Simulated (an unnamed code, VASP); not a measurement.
## Cross-check of MgF2 (Sellaite) between VASP and the unnamed code

Wanted: the spread between two codes on one cell, functional and k mesh. The cell is taken from a series of runs on this material, whose earlier steps may have relaxed, scaled, displaced or heated it; both programs get it as it stands.

Calculated with the unnamed code; plane waves, with VASP 6.6.1 beside it; HSE06.

### 1. The starting structure

It takes space group P4_2/mnm (No. 136, tetragonal). The conventional cell has a = 4.625 Å, b = 4.625 Å, c = 3.052 Å, α = 90.00°, β = 90.00°, γ = 90.00°. Nearest to Mg lie 6 F at 1.98 to 2.00 Å. Nearest to F lie 3 Mg at 1.98 to 2.00 Å. Farther neighbours and most contacts between anions are not listed.

Coordinates:

```
Mg F
1.0
     4.62500    0.00000    0.00000
     0.00000    4.62500    0.00000
     0.00000    0.00000    3.05200
Mg F
2 4
Direct
  0.50000 0.50000 0.50000
  0.00000 0.00000 0.00000
  0.80270 0.19730 0.50000
  0.69730 0.69730 0.00000
  0.19730 0.80270 0.50000
  0.30270 0.30270 0.00000
```

### 2. VASP: single point, HSE06

A single point takes one fixed geometry, so differences don't come from the geometry; what else differs is listed under the comparison.

Lines of VASP's logs that name or quote its potential files are left out.

The run reads the wave functions of an earlier VASP run, which isn't shown here.

Contents of INCAR:

```
SYSTEM = MgF2
PREC = Accurate
ENCUT = 520
EDIFF = 1E-06
NELM = 100
ISMEAR = 0
SIGMA = 0.01
LREAL = .FALSE.
ALGO = Normal
LHFCALC = .TRUE.
AEXX = 0.25
GGA = PE
HFSCREEN = 0.208
LASPH = .TRUE.
NBANDS = 22
PRECFOCK = Fast
LORBIT = 11
LWAVE = .FALSE.
LCHARG = .FALSE.
KPAR = 4
NCORE = 2
ISIF = 2
```

Contents of POSCAR:

```
MgF2
1.0
    4.6250000000      0.0000000000      0.0000000000
    0.0000000000      4.6250000000      0.0000000000
    0.0000000000      0.0000000000      3.0520000000
Mg F
2 4
Direct
    0.5000000000      0.5000000000      0.5000000000
    0.0000000000      0.0000000000      0.0000000000
    0.8026982717      0.1973017283      0.5000000000
    0.6973017283      0.6973017283      0.0000000000
    0.1973017283      0.8026982717      0.5000000000
    0.3026982717      0.3026982717      0.0000000000
```

Contents of KPOINTS:

```
Automatic mesh
0
Gamma
3 3 5
0 0 0
```

Potentials, in the order of the species: Mg and F (PBE family, release 64).

On the command line:

```bash
mpirun -np 8 vasp_std
```

Numbers of over 12 decimals in the logs are rounded to 6 here.

Output:

```text
[banner, memory and clock lines left out]
running    8 mpi-ranks, on    1 nodes
 distrk:  each k-point on    2 cores,    4 groups
 distr:  one band on    2 cores,    1 groups

 POSCAR found type information on POSCAR MgF
 POSCAR found :  2 types and       6 ions
 LDA part: xc-table for (Slater+PW92), standard interpolation
 found WAVECAR, reading the header
 POSCAR, INCAR and KPOINTS ok, starting setup
 FFT: planning ... GRIDC
 FFT: planning ... GRID_SOFT
 FFT: planning ... GRID
 reading WAVECAR
 the WAVECAR file was read successfully
 initial charge from wavefunction
 entering main loop
       N       E                     dE             d eps       ncg     rms          rms(c)
DAV:   1    -0.383117230440E+02   -0.38312E+02   -0.54550E-01   396   0.700E+00    0.590E-01
DAV:   2    -0.383111027718E+02    0.62027E-03   -0.18265E-02   462   0.107E+00    0.350E-01
DAV:   3    -0.383088938966E+02    0.22089E-02   -0.54698E-03   462   0.539E-01    0.230E-01
DAV:   4    -0.383086291389E+02    0.26476E-03   -0.32927E-04   486   0.127E-01    0.151E-01
DAV:   5    -0.383084688446E+02    0.16029E-03   -0.62570E-05   492   0.916E-02    0.838E-02
DAV:   6    -0.383084204578E+02    0.48387E-04   -0.25928E-05   474   0.591E-02    0.464E-02
DAV:   7    -0.383084050440E+02    0.15414E-04   -0.58022E-06   474   0.273E-02    0.273E-02
DAV:   8    -0.383084002576E+02    0.47863E-05   -0.24757E-06   368   0.160E-02    0.165E-02
DAV:   9    -0.383083989775E+02    0.12802E-05   -0.10814E-06   330   0.112E-02    0.100E-02
DAV:  10    -0.383083986926E+02    0.28485E-06   -0.37481E-07   300   0.702E-03
   1 F= -.38308399E+02 E0= -.38308399E+02  d E =-.302366E-16
```

OUTCAR, selected parts (step 2):

```text
ion  position               nearest neighbor table
   1  0.500  0.500  0.500-   3 1.98   5 1.98   4 2.00   6 2.00   4 2.00   6 2.00   2 3.61   2 3.61
                             2 3.61   2 3.61   2 3.61   2 3.61   2 3.61   2 3.61
   2  0.000  0.000  0.000-   4 1.98   6 1.98   5 2.00   3 2.00   3 2.00   5 2.00   1 3.61   1 3.61
                             1 3.61   1 3.61   1 3.61   1 3.61   1 3.61   1 3.61
   3  0.803  0.197  0.500-   1 1.98   2 2.00   2 2.00
   4  0.697  0.697  0.000-   2 1.98   1 2.00   1 2.00
   5  0.197  0.803  0.500-   1 1.98   2 2.00   2 2.00
   6  0.303  0.303  0.000-   2 1.98   1 2.00   1 2.00

  LATTYP: Found a simple tetragonal cell.
 ALAT       =     4.6250000000
 C/A-ratio  =     0.6598918919

 Subroutine GETGRP returns: Found 16 space group operations
 (whereof  8 operations were pure point group operations)

The static configuration has the point symmetry D_2h.
 The point group associated with its full space group is D_4h.

 Found      9 irreducible k-points:

   k-points           NKPTS =      9   k-points in BZ     NKDIM =     45   number of bands    NBANDS=     22

   dimension x,y,z NGX =    36 NGY =   36 NGZ =   24
   dimension x,y,z NGXF=    72 NGYF=   72 NGZF=   48

   ENCUT  =  520.0 eV  38.22 Ry    6.18 a.u.   8.60  8.60  5.67*2*pi/ulx,y,z

   NELECT =      32.0000    total number of electrons

 k-points in reciprocal lattice and weights: Automatic mesh
   0.00000000  0.00000000  0.00000000       0.022
   0.33333333  0.00000000  0.00000000       0.089
   0.33333333  0.33333333  0.00000000       0.089
   0.00000000  0.00000000  0.20000000       0.044
   0.33333333  0.00000000  0.20000000       0.178
   0.33333333  0.33333333  0.20000000       0.178
   0.00000000  0.00000000  0.40000000       0.044
   0.33333333  0.00000000  0.40000000       0.178
   0.33333333  0.33333333  0.40000000       0.178

  exchange ACFDT corr.  =         0.00000000  see jH, gK, PRB 81, 115126

 average (electrostatic) potential at core
       1 -33.8066       2 -33.8066       3 -70.2619       4 -70.2619       5 -70.2619
       6 -70.2619

 E-fermi :  -2.9314

 k-point     1 :       0.0000    0.0000    0.0000
  band No.  band energies     occupation
    ...
     12      -4.1942      2.00000
     13      -3.6619      2.00000
     14      -3.2782      2.00000
     15      -3.2782      2.00000
     16      -2.9853      2.00000
     17       6.3959      0.00000
     18      11.6587      0.00000
     19      11.6587      0.00000
     20      13.1347      0.00000
     21      13.9282      0.00000
    ...

 k-point     2 :       0.3333    0.0000    0.0000
  band No.  band energies     occupation
    ...
     12      -4.1100      2.00000
     13      -4.0631      2.00000
     14      -3.7964      2.00000
     15      -3.3556      2.00000
     16      -3.2287      2.00000
     17       7.6603      0.00000
     18      10.1162      0.00000
     19      12.3330      0.00000
     20      13.2822      0.00000
     21      14.7542      0.00000
    ...

 k-point     3 :       0.3333    0.3333    0.0000
  band No.  band energies     occupation
    ...
     12      -4.2334      2.00000
     13      -4.0306      2.00000
     14      -3.9481      2.00000
     15      -3.6098      2.00000
     16      -3.4330      2.00000
     17       8.7063      0.00000
     18      10.8920      0.00000
     19      10.8953      0.00000
     20      12.5616      0.00000
     21      15.5988      0.00000
    ...

  Total        0.1789973      0.1789973      0.0424236      0.0000000      0.0000000      0.0000000
  in kB        4.3928773      4.3928773      1.0411426      0.0000000      0.0000000      0.0000000
  external PRESSURE =       3.2756324 kB  Pullay stress =       0.0000000 kB

  energy-cutoff  :      520.00
  volume of cell :       65.28
      direct lattice vectors                 reciprocal lattice vectors
     4.625000000  0.000000000  0.000000000     0.216216216  0.000000000  0.000000000
     0.000000000  4.625000000  0.000000000     0.000000000  0.216216216  0.000000000
     0.000000000  0.000000000  3.052000000     0.000000000  0.000000000  0.327653997

 POSITION                                       TOTAL-FORCE (eV/Angst)
 -----------------------------------------------------------------------------------
      2.31250      2.31250      1.52600         0.000000      0.000000     -0.000000
      0.00000      0.00000      0.00000         0.000000      0.000000     -0.000000
      3.71248      0.91252      1.52600         0.029930     -0.029930      0.000000
      3.22502      3.22502      0.00000        -0.029930     -0.029930      0.000000
      0.91252      3.71248      1.52600        -0.029930      0.029930     -0.000000
      1.39998      1.39998      0.00000         0.029930      0.029930     -0.000000
 -----------------------------------------------------------------------------------
    total drift:                               -0.000000     -0.000000     -0.000000

  FREE ENERGIE OF THE ION-ELECTRON SYSTEM (eV)
  ---------------------------------------------------
  free  energy   TOTEN  =       -38.3083986926 eV

  energy  without entropy=      -38.3083986926  energy(sigma->0) =      -38.30839869

 total charge
# of ion       s       p       d       tot
------------------------------------------
    1        0.119   0.154   0.074   0.348
    2        0.119   0.154   0.074   0.348
    3        1.739   4.463   0.000   6.202
    4        1.739   4.463   0.000   6.202
    5        1.739   4.463   0.000   6.202
    6        1.739   4.463   0.000   6.202
--------------------------------------------------
tot          7.196  18.159   0.149  25.504

[... 3 further parts left out ...]
```

The k-mesh is coarse for exact exchange; levels may shift by about 0.1 eV on a finer one.

### 3. The unnamed code: single point, HSE06

The unnamed code runs on its default PAW (the set named soft_2) files.

The same cell, functional and mesh now go to the unnamed code, which takes its cutoff from its data sets.

Contents of input.yaml:

```yaml
crystal:
  lattice:
    - [4.625, 0.0, 0.0]
    - [0.0, 4.625, 0.0]
    - [0.0, 0.0, 3.052]
  atoms:
    - { symbol: Mg, position: [0.5, 0.5, 0.5] }
    - { symbol: Mg, position: [0.0, 0.0, 0.0] }
    - { symbol: F, position: [0.8026982717, 0.1973017283, 0.5] }
    - { symbol: F, position: [0.6973017283, 0.6973017283, 0.0] }
    - { symbol: F, position: [0.1973017283, 0.8026982717, 0.5] }
    - { symbol: F, position: [0.3026982717, 0.3026982717, 0.0] }
kpoints:
  mp_grid: { grid: [3, 3, 5] }
scf:
  occupations: { method: fixed }
hamiltonian:
  xc: hse06
output:
  efg: { quadrupole_moments_barn: { Mg: 0.1994 } }
```

On the command line:

```bash
dft run input.yaml --threads 2 --pin off --max-ram 4096MiB --backend cpu --events-out ev --progress --plain --runs-dir out
```

Output:

```text
Engine: dft, aarch64-unknown-linux-gnu
Pseudopotentials: kind: paw
Pseudopotential: Mg, paw, valence charge 10, recommended cutoff 420 eV (normal), Mg.paw
Pseudopotential: F, paw, valence charge 7, recommended cutoff 420 eV (normal), F.paw
Functional definition: HSE06
  parameter a = 0.25
  parameter omega = 0.11/bohr
  exchange = pbe_x - a*pbe_x_sr(omega) + a*exact_x_sr(omega)
  correlation = pbe_c
davidson cushion auto → on  (no smearing: the cushion is to keep the highest requested band from converging to the state above it; pin scf.eigensolver.cushion to override)
Crystal: 6 atoms, lattice volume = 65.284 Å³
Basis set: ecut = 420 eV, 1259 PW (Γ)
Bands: 30, of which v1, the nominal top of the filled ones, is band 24 counted from 1 (23 counted from 0)
Symmetry: 16 space group operations
Space group: P42/mnm (ITA 136), of the structure as read, at distance tolerance 4.0e-5 Å
k-points: 9 of 45
Non-local potential: Mg, projectors of the file, l = 0: 3, l = 1: 2, l = 2: 1
Non-local potential: F, projectors of the file, l = 0: 2, l = 1: 2, l = 2: 1
PAW form: soft (Blöchl's): semilocal exchange-correlation on the pseudo side does not see the compensation charge
PAW frozen core: Mg, regenerated for the run's functional, and the local potential with it (the file was generated under x = pbe(κ = 0.804, μ = 0.219515), c = pbe(β = 0.066725))
PAW frozen core: F, regenerated for the run's functional, and the local potential with it (the file was generated under x = pbe(κ = 0.804, μ = 0.219515), c = pbe(β = 0.066725))
PAW one-centre angular grid: Mg, 110 points (default); XC on 96 Gauss nodes
PAW one-centre angular grid: F, 110 points (default); XC on 64 Gauss nodes
Initial density: superposition of atomic densities (neutral atoms: chi_scale 0, normalization atom), corrected by the library's trained network
Initial wavefunctions: pseudopotential atomic-orbital guess
Functional: x = pbe(κ = 0.804, μ = 0.219515), c = pbe(β = 0.066725), warm-up for x = pbe(κ = 0.804, μ = 0.219515) + 0.25 (exact − pbe) at short range (hse, ω = 0.207870 Å⁻¹), c = pbe(β = 0.066725); HSE06 as pw.x's `hse` composes it (authors' and Libxc's form: `xc: wpbeh`)
SCF iter   1: F=—  HF=-7091.073332 eV  |F-HF|=—  |Δ(HF+E_count)|=         —  Δρ=7.38e-4  dr2=2.00e-4  ethr=1.77e-3  ⟨swp⟩=2.0  Hψ=1813  notcnv=0
preconditioner: auto → none  [insulator: Δε(μ)=7.122 eV  Ē_g=19.747 eV  n_scr=18 (ndim 8)  ℏωp=26.0 eV  f_vac=0.092]
SCF iter   2: F=-7091.073865 eV  HF=-7091.073726 eV  |F-HF|=1.38e-4  |Δ(HF+E_count)|=   3.94e-4  Δρ=3.41e-4  dr2=3.85e-5  ethr=4.18e-7  ⟨swp⟩=5.1  Hψ=825  notcnv=0
SCF 1 stopped early in 2 iterations: F = -7091.073865 eV  dr2 = 3.85e-5
  greatest PAW one-centre occupation: 1.000 electrons in one spin orbital (limit 2), on the Mg atom at site 1 (counted from 0), in its partial waves of l = 0
Initial density: handed on by an earlier stage of this run
Initial wavefunctions: those handed on with the density
Functional: x = pbe(κ = 0.804, μ = 0.219515) + 0.25 (exact − pbe) at short range (hse, ω = 0.207870 Å⁻¹), c = pbe(β = 0.066725); HSE06 as pw.x's `hse` composes it (authors' and Libxc's form: `xc: wpbeh`)
Exchange kernel: α = 0.2500, screened, ω = 0.2079 Å⁻¹, Wigner–Seitz truncation, v(0) = 1020.2371 eV·Å³, q-mesh 3×3×5, nearest image of the exchange supercell L = 13.88 Å, pair-density grid 30×30×20, without the augmentation charges, whose exchange is taken in its separable form by FFT convolution over the k-point mesh (sized by the pseudopotential files, 32×32×24 at the most), smooth part of the exact exchange by density-matrix convolution
Frozen-core exchange: fock
SCF iter   1: F=—  HF=-7091.298632 eV  |F-HF|=—  |Δ(HF+E_count)|=         —  Δρ=8.27e-3  dr2=3.77e-2  ethr=8.02e-7  ⟨swp⟩=6.7  Hψ=1317  notcnv=0
preconditioner: auto → none  [insulator: Δε(μ)=9.493 eV  Ē_g=22.685 eV  n_scr=18 (ndim 8)  ℏωp=26.0 eV  f_vac=0.092]
SCF iter   2: F=—  HF=-7091.287285 eV  |F-HF|=—  |Δ(HF+E_count)|=   1.13e-2  Δρ=4.82e-3  dr2=4.58e-3  ethr=8.02e-7  ⟨swp⟩=4.4  Hψ=1029  notcnv=0
SCF iter   3: F=—  HF=-7091.296051 eV  |F-HF|=—  |Δ(HF+E_count)|=   8.77e-3  Δρ=2.00e-3  dr2=1.72e-3  ethr=8.02e-7  ⟨swp⟩=3.9  Hψ=876  notcnv=0
SCF iter   4: F=—  HF=-7091.295528 eV  |F-HF|=—  |Δ(HF+E_count)|=   5.22e-4  Δρ=4.83e-4  dr2=1.21e-4  ethr=8.02e-7  ⟨swp⟩=3.0  Hψ=784  notcnv=0
SCF iter   5: F=—  HF=-7091.295628 eV  |F-HF|=—  |Δ(HF+E_count)|=   1.00e-4  Δρ=2.61e-4  dr2=3.24e-5  ethr=2.14e-7  ⟨swp⟩=3.4  Hψ=651  notcnv=0
iter 6 solved again at ethr=3.31e-10 eV; its pass at ethr=6.16e-8 eV (dr2=1.59e-7 eV) is discarded
SCF iter   6: F=-7091.295619 eV  HF=-7091.295619 eV  |F-HF|=1.22e-7  |Δ(HF+E_count)|=   9.17e-6  Δρ=2.65e-5  dr2=3.00e-6  ethr=3.31e-10  ⟨swp⟩=4.0  Hψ=1527  notcnv=0
SCF 2 stopped early in 6 iterations: F = -7091.295619 eV  dr2 = 3.00e-6
hybrid outer 1: dexx = +1.078e-2 eV, tail = 9.01e-5 eV
Exchange kernel: α = 0.2500, screened, ω = 0.2079 Å⁻¹, Wigner–Seitz truncation, v(0) = 1020.2371 eV·Å³, q-mesh 3×3×5, nearest image of the exchange supercell L = 13.88 Å, pair-density grid 30×30×20, without the augmentation charges, whose exchange is taken in its separable form by FFT convolution over the k-point mesh (sized by the pseudopotential files, 32×32×24 at the most), smooth part of the exact exchange by density-matrix convolution
Frozen-core exchange: fock
SCF iter   1: F=—  HF=-7091.295874 eV  |F-HF|=—  |Δ(HF+E_count)|=         —  Δρ=5.38e-5  dr2=1.22e-6  ethr=9.39e-7  ⟨swp⟩=2.7  Hψ=605  notcnv=0
preconditioner: auto → none  [insulator: Δε(μ)=9.445 eV  Ē_g=22.626 eV  n_scr=18 (ndim 8)  ℏωp=26.0 eV  f_vac=0.109]
SCF iter   2: F=—  HF=-7091.295874 eV  |F-HF|=—  |Δ(HF+E_count)|=   3.11e-7  Δρ=2.69e-5  dr2=1.92e-7  ethr=2.17e-9  ⟨swp⟩=4.0  Hψ=896  notcnv=0
SCF iter   3: F=-7091.295874 eV  HF=-7091.295874 eV  |F-HF|=6.91e-8  |Δ(HF+E_count)|=   1.25e-7  Δρ=1.53e-5  dr2=8.98e-8  ethr=3.49e-10  ⟨swp⟩=3.2  Hψ=794  notcnv=0
SCF 3 converged in 3 iterations: F = -7091.295874 eV  dr2 = 8.98e-8
hybrid outer 2: dexx = +3.708e-7 eV, tail = 2.27e-7 eV, Δε = 2.43e-3 eV (about 2.49e-4 eV left of the loop's levels)
hybrid SCF converged: 2 outer / 9 inner (+2 warm-up), last move |dexx| = 3.71e-7 eV, tail = 2.27e-7 eV
Stability not checked: this state was not tested for a lower state beside it, because the functional holds exact exchange (a hybrid, or Hartree-Fock), whose exchange loop this test does not read (fock_operator; see scf.lower_state_search)
Free energy (F): -7091.295875 eV
Frozen-core exchange: fock
Harris-Foulkes:  -7091.295875 eV  (|F-HF|=6.91e-8)
Internal energy: -7091.295875 eV  (E = F + TS)
E sigma→0 (E₀):  -7091.295875 eV
Fermi energy:    0.657033 eV
--- Per-component energies (eV) ---
  E_band       = -955.537485
  E_kinetic    = 995.072905
  E_local      = -5313.258237  (includes V_loc(G=0)·N_el)
  E_nonlocal   = 477.250827
  E_hartree    = 1919.697415
  E_xc         = -305.688420
  E_vxc        = -388.883081  (∫ρ·V_xc dr)
  E_exx        = -210.982101  (= α·E_x^exact, valence–valence)
  E_paw        = -1253.238481  (= ΣΔE_a)
  E_vpaw       = -143.171811  (= ΣTr[D̂ρ^β])
  E_aug_tail   = 0.008308  (compensation charges beyond the density's cutoff)
  E_ewald      = -3399.967537
  E_core_change = -0.190554  (= ΣΔE_core)
  E_smearing   = -0.000000  (= −TS)
  E_closure    = -0.000000  (closes the sum)
  Σ components = -7091.295875   (vs F -7091.295875, Δ=-9.09e-13)
--- PAW observables at the nuclei: V_zz in 10²¹ V/m², potentials from the cell's mean, atoms counted from 1 ---
  atom   1  Mg V_zz =    +0.745963   η = 0.1455   by run symmetry: allowed   C_q = +3.5966 MHz
            electrostatic potential = -1100.899831 V   contact ρ = none
  atom   2  Mg V_zz =    +0.745963   η = 0.1455   by run symmetry: allowed   C_q = +3.5966 MHz
            electrostatic potential = -1100.899831 V   contact ρ = none
  atom   3  F  V_zz =    -4.967486   η = 0.3550   by run symmetry: allowed
            electrostatic potential = -736.209579 V   contact ρ = none
  atom   4  F  V_zz =    -4.967486   η = 0.3550   by run symmetry: allowed
            electrostatic potential = -736.209579 V   contact ρ = none
  atom   5  F  V_zz =    -4.967486   η = 0.3550   by run symmetry: allowed
            electrostatic potential = -736.209579 V   contact ρ = none
  atom   6  F  V_zz =    -4.967486   η = 0.3550   by run symmetry: allowed
            electrostatic potential = -736.209579 V   contact ρ = none
--- Band table (eV; the first three rows and the last of 9) ---
  k-point 0: bands = [... 20 lower, -0.0175, 0.3629, 0.3629, 0.6570, 10.1015]
  k-point 1: bands = [... 20 lower, -0.6713, 0.2212, 0.2212, 0.4532, 11.2283]
  k-point 2: bands = [... 20 lower, -0.8437, -0.1384, -0.1254, -0.1254, 13.6728]
  k-point 8: bands = [... 20 lower, -0.2262, -0.0396, 0.0563, 0.1461, 14.8949]
  guard bands above this table: 5 of the run's 30 bands. The solve was not asked for them (output.publish_guard_bands: true or output.eigenvalues: true publishes all)
```

Wall time 7.1 s (2 threads of Arm Neoverse V2, shared host); peak memory 0.72 GiB.

### 4. Differences

Known differences besides the potentials themselves: exact exchange at q = 0 is treated differently, which shows on coarse meshes; VASP keeps PBE cores, the unnamed code makes them for the functional; fixed occupations in the unnamed code, narrow Gaussian smearing in VASP; the data sets hold 48 valence electrons in the unnamed code (on its default PAW (the set named soft_2) files) and 32 in VASP; the cutoff is 420 eV in the unnamed code and 520 eV in VASP; VASP takes a coarser grid for exact exchange (PRECFOCK = Fast). Total energies have different zeros and are not compared.

Both answers:

```
              quantity  unnamed  VASP  difference
gap on the k mesh (eV)   9.444  9.381      +0.063
```

A gap on the mesh is an upper bound, since the band edges may lie between its points.

### 5. What came out

* difference in gap on the k mesh (single point, HSE06): 0.063 eV

The difference in gap on the k mesh is 0.063 eV (single point, HSE06), within the 0.08 eV picked in this series as the mark of a large difference. The data sets hold unlike numbers of valence electrons (48 in the unnamed code and 32 in VASP), so part of the differences may come from the potentials. How closely two codes agree says nothing of how well the functional describes the real material.

[Lines on the potential files, build, host, timing and source positions are cut from VASP's logs without a mark.]

[Logs are printed without paths, hosts, clocks, repeated set-up lines and the standing remarks that a program may print on its own settings, such as how far it seeks lower states.]

[Hosts, paths, dates, database ids (printed as entryN), source tags and the programs' standing remarks are cut or masked in the printed files.]

[VASP runs that did not converge can be left out without a line of their own.]
